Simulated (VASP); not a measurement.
# GdInPt2 (P6_3/mmc) in VASP: single point with PBEsol+U

Aim: the single point of GdInPt2 with PBEsol+U.

All numbers are computed with VASP 6.6.1; they aren't measurements. Logs are shortened: lines on timing, memory, paths and dates and some standing lists are left out, and cuts for length are marked.

## (1) The crystal as given

Symmetry: P6_3/mmc, No. 194, hexagonal system. The conventional cell has a = 4.571 Å, b = 4.571 Å, c = 9.081 Å, α = 90.00°, β = 90.00°, γ = 120.00°. Gd (site symmetry -6m2) has 8 Pt at 3.01 to 3.09 Å as nearest neighbours. In (site symmetry -3m) is surrounded by 6 Pt at 2.76 Å. Pt (site symmetry 3m) is surrounded by 3 In at 2.76 Å and 4 Pt at 2.91 to 3.10 Å and 4 Gd at 3.01 to 3.09 Å.

The cell comes from a database or a generator and needn't be the stable form of this composition.

## (2) Single point, PBEsol+U, collinear spin, typed start

Contents of INCAR:

```
SYSTEM = GdInPt2
PREC = Accurate
ENCUT = 520
EDIFF = 1E-7
ISMEAR = -1
SIGMA = 0.05
LREAL = .FALSE.
LASPH = .TRUE.
NELM = 150
ALGO = Normal
ISIF = 2
LWAVE = .FALSE.
LCHARG = .FALSE.
ISPIN = 2
MAGMOM = 7.1 7.1 0 0 0 0 0 0
LORBIT = 11
LMAXMIX = 6
LDAU = .TRUE.
LDAUTYPE = 2
LDAUL = 3 -1 -1
LDAUU = 7.8 0 0
LDAUJ = 0 0 0
LDAUPRINT = 1
GGA = PS
NBANDS = 65
KPAR = 4
```

Contents of KPOINTS:

```
Automatic mesh
0
G
  10 10 4
  0 0 0
```

Contents of POSCAR:

```
GdInPt2
1.0
    4.5707558691      0.0000000000      0.0000000000
   -2.2853779346      3.9583906971      0.0000000000
    0.0000000000      0.0000000000      9.0807785700
Gd In Pt
2 2 4
Direct
    0.6666666700      0.3333333300      0.7500000000
    0.3333333300      0.6666666700      0.2500000000
    0.0000000000      0.0000000000      0.5000000000
    0.0000000000      0.0000000000      0.0000000000
    0.6666666700      0.3333333300      0.0899904900
    0.3333333300      0.6666666700      0.9100095100
    0.3333333300      0.6666666700      0.5899904900
    0.6666666700      0.3333333300      0.4100095100
```

Potentials or basis: VASP PAW PBE potentials, release 64 (Gd, In_d, Pt).

Launch:

```
$ cat potpaw_PBE.64/Gd/POTCAR potpaw_PBE.64/In_d/POTCAR potpaw_PBE.64/Pt/POTCAR > POTCAR
$ mpirun -np 4 vasp_std > vasp.out
```

OUTCAR:

```text
SYSTEM = GdInPt2
   PREC = Accurate
   ENCUT = 520
   EDIFF = 1E-7
   ISMEAR = -1
   LREAL = .FALSE.
   LASPH = .TRUE.
   NELM = 150
   ISIF = 2
   ISPIN = 2
   LORBIT = 11
   GGA = PS

 ion  position               nearest neighbor table
   1  0.667  0.333  0.750-   6 3.01   7 3.01   6 3.01   7 3.01   6 3.01   7 3.01   5 3.09   8 3.09
                             3 3.48   4 3.48   3 3.48   4 3.48   3 3.48   4 3.48
   2  0.333  0.667  0.250-   5 3.01   8 3.01   5 3.01   8 3.01   5 3.01   8 3.01   7 3.09   6 3.09
                             3 3.48   4 3.48   3 3.48   4 3.48   3 3.48   4 3.48
   3  0.000  0.000  0.500-   7 2.76   8 2.76   7 2.76   8 2.76   8 2.76   7 2.76   1 3.48   2 3.48
                             2 3.48   1 3.48   2 3.48   1 3.48
   4  0.000  0.000  0.000-   5 2.76   6 2.76   6 2.76   5 2.76   5 2.76   6 2.76   1 3.48   2 3.48
                             2 3.48   1 3.48   2 3.48   1 3.48
   5  0.667  0.333  0.090-   4 2.76   4 2.76   4 2.76   8 2.91   2 3.01   2 3.01   2 3.01   1 3.09
                             6 3.10   6 3.10   6 3.10
   6  0.333  0.667  0.910-   4 2.76   4 2.76   4 2.76   7 2.91   1 3.01   1 3.01   1 3.01   2 3.09
                             5 3.10   5 3.10   5 3.10
   7  0.333  0.667  0.590-   3 2.76   3 2.76   3 2.76   6 2.91   1 3.01   1 3.01   1 3.01   2 3.09
                             8 3.10   8 3.10   8 3.10
   8  0.667  0.333  0.410-   3 2.76   3 2.76   3 2.76   5 2.91   2 3.01   2 3.01   2 3.01   1 3.09
                             7 3.10   7 3.10   7 3.10

  LATTYP: Found a hexagonal cell.
 ALAT       =     4.5707558691
 C/A-ratio  =     1.9867126642

  Lattice vectors:

 A1 = (   4.5707558691,   0.0000000000,   0.0000000000)
 A2 = (  -2.2853779346,   3.9583906971,   0.0000000000)
 A3 = (   0.0000000000,   0.0000000000,   9.0807785700)

Analysis of symmetry for initial positions (statically):
=====================================================================
 Subroutine PRICEL returns:
 Original cell was already a primitive cell.

 Routine SETGRP: Setting up the symmetry group for a
 hexagonal supercell.

 Subroutine GETGRP returns: Found 24 space group operations
 (whereof 12 operations were pure point group operations)
 out of a pool of 24 trial point group operations.

The static configuration has the point symmetry D_3d.
 The point group associated with its full space group is D_6h.

Analysis of symmetry for dynamics (positions and initial velocities):
=====================================================================
 Subroutine PRICEL returns:
 Original cell was already a primitive cell.

 Routine SETGRP: Setting up the symmetry group for a
 hexagonal supercell.

 Subroutine GETGRP returns: Found 24 space group operations
 (whereof 12 operations were pure point group operations)
[... 228 lines left out ...]

  0.0024 -0.0000 -0.0000 -0.0000  0.0000 -0.0000  0.0000
 -0.0000  0.0039  0.0000  0.0000 -0.0000 -0.0000  0.0000
 -0.0000  0.0000  0.0027 -0.0000 -0.0000  0.0000 -0.0000
 -0.0000  0.0000 -0.0000  0.0042  0.0000 -0.0000 -0.0000
  0.0000 -0.0000 -0.0000  0.0000  0.0027 -0.0000 -0.0000
 -0.0000 -0.0000  0.0000 -0.0000 -0.0000  0.0039  0.0000
  0.0000  0.0000 -0.0000 -0.0000 -0.0000  0.0000  0.0029

 occupancies and eigenvectors

  o =  0.0024  v =  0.0000  0.0000  0.0000  0.0000  0.0000  0.0000  0.0000  1.0000  0.0000  0.0000  0.0000 -0.0000  0.0000 -0.0000      0.0000  0.0000  0.0000  0.0000  0.0000  0.0000  0.0000  0.0000  0.0000  0.0000  0.0000  0.0000  0.0000  0.0000
  o =  0.0027  v =  0.0000  0.0000  0.0000  0.0000  0.0000  0.0000  0.0000 -0.0000  0.0000  0.8987 -0.0000  0.4385 -0.0000  0.0000      0.0000  0.0000  0.0000  0.0000  0.0000  0.0000  0.0000  0.0000  0.0000  0.0000  0.0000  0.0000  0.0000  0.0000
  o =  0.0027  v =  0.0000  0.0000  0.0000  0.0000  0.0000  0.0000  0.0000  0.0000  0.0000 -0.4385 -0.0000  0.8987 -0.0000  0.0000      0.0000  0.0000  0.0000  0.0000  0.0000  0.0000  0.0000  0.0000  0.0000  0.0000  0.0000  0.0000  0.0000  0.0000
  o =  0.0029  v =  0.0000  0.0000  0.0000  0.0000  0.0000  0.0000  0.0000 -0.0000  0.0000  0.0000 -0.0000  0.0000  0.0000 -1.0000      0.0000  0.0000  0.0000  0.0000  0.0000  0.0000  0.0000  0.0000  0.0000  0.0000  0.0000  0.0000  0.0000  0.0000
  o =  0.0039  v =  0.0000  0.0000  0.0000  0.0000  0.0000  0.0000  0.0000 -0.0000  0.7321 -0.0000 -0.0000 -0.0000  0.6812  0.0000      0.0000  0.0000  0.0000  0.0000  0.0000  0.0000  0.0000  0.0000  0.0000  0.0000  0.0000  0.0000  0.0000  0.0000
  o =  0.0039  v =  0.0000  0.0000  0.0000  0.0000  0.0000  0.0000  0.0000 -0.0000 -0.6812  0.0000  0.0000  0.0000  0.7321 -0.0000      0.0000  0.0000  0.0000  0.0000  0.0000  0.0000  0.0000  0.0000  0.0000  0.0000  0.0000  0.0000  0.0000  0.0000
  o =  0.0042  v =  0.0000  0.0000  0.0000  0.0000  0.0000  0.0000  0.0000  0.0000 -0.0000 -0.0000 -1.0000 -0.0000  0.0000  0.0000      0.0000  0.0000  0.0000  0.0000  0.0000  0.0000  0.0000  0.0000  0.0000  0.0000  0.0000  0.0000  0.0000  0.0000
  o =  0.9912  v =  1.0000 -0.0000  0.0000 -0.0000 -0.0000 -0.0000 -0.0000  0.0000  0.0000  0.0000  0.0000  0.0000  0.0000  0.0000      0.0000  0.0000  0.0000  0.0000  0.0000  0.0000  0.0000  0.0000  0.0000  0.0000  0.0000  0.0000  0.0000  0.0000
  o =  0.9912  v = -0.0000  0.0000  0.0000 -1.0000  0.0000 -0.0000 -0.0000  0.0000  0.0000  0.0000  0.0000  0.0000  0.0000  0.0000      0.0000  0.0000  0.0000  0.0000  0.0000  0.0000  0.0000  0.0000  0.0000  0.0000  0.0000  0.0000  0.0000  0.0000
  o =  0.9916  v = -0.0000  0.1409 -0.0000  0.0000  0.0000 -0.9900 -0.0000  0.0000  0.0000  0.0000  0.0000  0.0000  0.0000  0.0000      0.0000  0.0000  0.0000  0.0000  0.0000  0.0000  0.0000  0.0000  0.0000  0.0000  0.0000  0.0000  0.0000  0.0000
  o =  0.9916  v =  0.0000  0.9900 -0.0000  0.0000 -0.0000  0.1409 -0.0000  0.0000  0.0000  0.0000  0.0000  0.0000  0.0000  0.0000      0.0000  0.0000  0.0000  0.0000  0.0000  0.0000  0.0000  0.0000  0.0000  0.0000  0.0000  0.0000  0.0000  0.0000
  o =  0.9918  v =  0.0000 -0.0000 -0.8942 -0.0000 -0.4477 -0.0000 -0.0000  0.0000  0.0000  0.0000  0.0000  0.0000  0.0000  0.0000      0.0000  0.0000  0.0000  0.0000  0.0000  0.0000  0.0000  0.0000  0.0000  0.0000  0.0000  0.0000  0.0000  0.0000
  o =  0.9918  v = -0.0000  0.0000  0.4477 -0.0000 -0.8942 -0.0000 -0.0000  0.0000  0.0000  0.0000  0.0000  0.0000  0.0000  0.0000      0.0000  0.0000  0.0000  0.0000  0.0000  0.0000  0.0000  0.0000  0.0000  0.0000  0.0000  0.0000  0.0000  0.0000
  o =  0.9919  v = -0.0000 -0.0000  0.0000  0.0000  0.0000  0.0000 -1.0000  0.0000  0.0000  0.0000  0.0000  0.0000  0.0000  0.0000      0.0000  0.0000  0.0000  0.0000  0.0000  0.0000  0.0000  0.0000  0.0000  0.0000  0.0000  0.0000  0.0000  0.0000

 number of electron     101.9999990 magnetization      14.4644148

 Free energy of the ion-electron system (eV)
  ---------------------------------------------------
  ext. energy  EPLUGINS =         0.00000000
  ---------------------------------------------------
  free energy    TOTEN  =       -64.44142183 eV

  energy without entropy =      -64.40979242  energy(sigma->0) =      -64.42560712

 E-fermi :   7.4936     XC(G=0): -11.8522

 val. band max:        7.4805044613   @ k =   0.5000   0.0000   0.2500
 cond. band min:       7.4959369164   @ k =   0.4000   0.0000   0.2500
 fundamental gap:      0.0154324551
 Fermi energy:         7.4936248482

 spin component 1

 k-point     1 :       0.0000    0.0000    0.0000
  band No.  band energies     occupation
      1     -37.4351      1.00000
      2     -37.4342      1.00000
      3     -14.8533      1.00000
      4     -14.8247      1.00000
      5     -14.8151      1.00000
      6     -14.8151      1.00000
[... 3161 lines left out ...]
     62      12.1276      0.00000
     63      12.1397      0.00000

 [... further k-points ...]

 [bands above 63 left out]

------------------------ aborting loop because EDIFF is reached ----------------------------------------

  FORCE on cell =-STRESS in cart. coord.  units (eV):
  Direction    XX          YY          ZZ          XY          YZ          ZX
  --------------------------------------------------------------------------------------
  -------------------------------------------------------------------------------------
  Total       -2.7469181     -2.7469181     -3.1347868      0.0000000      0.0000000      0.0000000
  in kB      -26.7871505    -26.7871505    -30.5695343      0.0000000      0.0000000      0.0000000
  external PRESSURE =     -28.0479451 kB  Pullay stress =       0.0000000 kB

 VOLUME and BASIS-vectors are now :
 -----------------------------------------------------------------------------
  energy-cutoff  :      520.00
  volume of cell :      164.30
      direct lattice vectors                 reciprocal lattice vectors
     4.570755869  0.000000000  0.000000000     0.218782195  0.126313959  0.000000000
    -2.285377935  3.958390697  0.000000000     0.000000000  0.252627918  0.000000000
     0.000000000  0.000000000  9.080778570     0.000000000  0.000000000  0.110122716

 POSITION                                       TOTAL-FORCE (eV/Angst)
 -----------------------------------------------------------------------------------
      2.28538      1.31946      6.81058         0.000000     -0.000000      0.000000
     -0.00000      2.63893      2.27019        -0.000000      0.000000      0.000000
      0.00000      0.00000      4.54039        -0.000000      0.000000      0.000000
      0.00000      0.00000      0.00000        -0.000000      0.000000      0.000000
      2.28538      1.31946      0.81718        -0.000000      0.000000     -0.021144
     -0.00000      2.63893      8.26359        -0.000000     -0.000000      0.021144
     -0.00000      2.63893      5.35757         0.000000     -0.000000     -0.021144
      2.28538      1.31946      3.72321        -0.000000      0.000000      0.021144
 -----------------------------------------------------------------------------------
    total drift:                               -0.000017      0.000010      0.000000

  FREE ENERGIE OF THE ION-ELECTRON SYSTEM (eV)
  ---------------------------------------------------
  free  energy   TOTEN  =       -64.4414218259 eV

  energy  without entropy=      -64.4097924167  energy(sigma->0) =      -64.42560712

 total charge

# of ion       s       p       d       f       tot
--------------------------------------------------
    1        2.044   5.605   0.539   6.958  15.147
    2        2.044   5.605   0.539   6.958  15.147
    3        0.856   0.755   9.908   0.000  11.519
    4        0.856   0.755   9.908   0.000  11.519
    5        0.705   0.448   8.148   0.000   9.301
    6        0.705   0.448   8.148   0.000   9.301
    7        0.705   0.448   8.148   0.000   9.301
    8        0.705   0.448   8.148   0.000   9.301
--------------------------------------------------
tot          8.620  14.512  53.487  13.915  90.534

 magnetization (x)

# of ion       s       p       d       f       tot
--------------------------------------------------
    1        0.000  -0.071   0.088   6.914   6.931
    2        0.000  -0.071   0.088   6.914   6.931
    3       -0.005   0.014   0.001   0.000   0.010
    4       -0.005   0.014   0.001   0.000   0.010
    5       -0.005   0.023  -0.032   0.000  -0.014
    6       -0.005   0.023  -0.032   0.000  -0.014
    7       -0.005   0.023  -0.032   0.000  -0.014
    8       -0.005   0.023  -0.032   0.000  -0.014
--------------------------------------------------
tot         -0.028  -0.022   0.049  13.827  13.825
```

Wall time 9.9 min (4 MPI ranks of Intel Xeon Platinum 8488C (Sapphire Rapids), shared host); peak memory 0.85 GiB.

What came out:

```yaml
Free_energy: -64.4414 eV
Pressure: -2.8 GPa
Largest_force: 0.021 eV/Å
Band_gap_on_the_k_mesh: none (metal or under the smearing width)
Net_moment: 14.46 μB per cell
Site_moments: Gd +6.93; In +0.01; Pt -0.01 μB
Valence_electrons_inside_the_program's_atomic_spheres: Gd 15.15; In 11.52; Pt 9.30
```

Forces on the atoms (eV/Å):
```
Gd   0.000  0.000  0.000
Gd   0.000  0.000  0.000
In   0.000  0.000  0.000
In   0.000  0.000  0.000
Pt   0.000  0.000 -0.021
Pt   0.000  0.000  0.021
Pt   0.000  0.000 -0.021
Pt   0.000  0.000  0.021
```

Eigenvalues of the final occupation matrices:
| site | spin | trace | eigenvalues |
| --- | --- | --- | --- |
| site 1 f | 1 | 6.94 | 0.99 0.99 0.99 0.99 0.99 0.99 0.99 |
| site 1 f | 2 | 0.02 | 0.00 0.00 0.00 0.00 0.00 0.00 0.00 |
| site 2 f | 1 | 6.94 | 0.99 0.99 0.99 0.99 0.99 0.99 0.99 |
| site 2 f | 2 | 0.02 | 0.00 0.00 0.00 0.00 0.00 0.00 0.00 |

Caveat: the PAW data sets were made with another functional, which shifts forces and pressure a little.
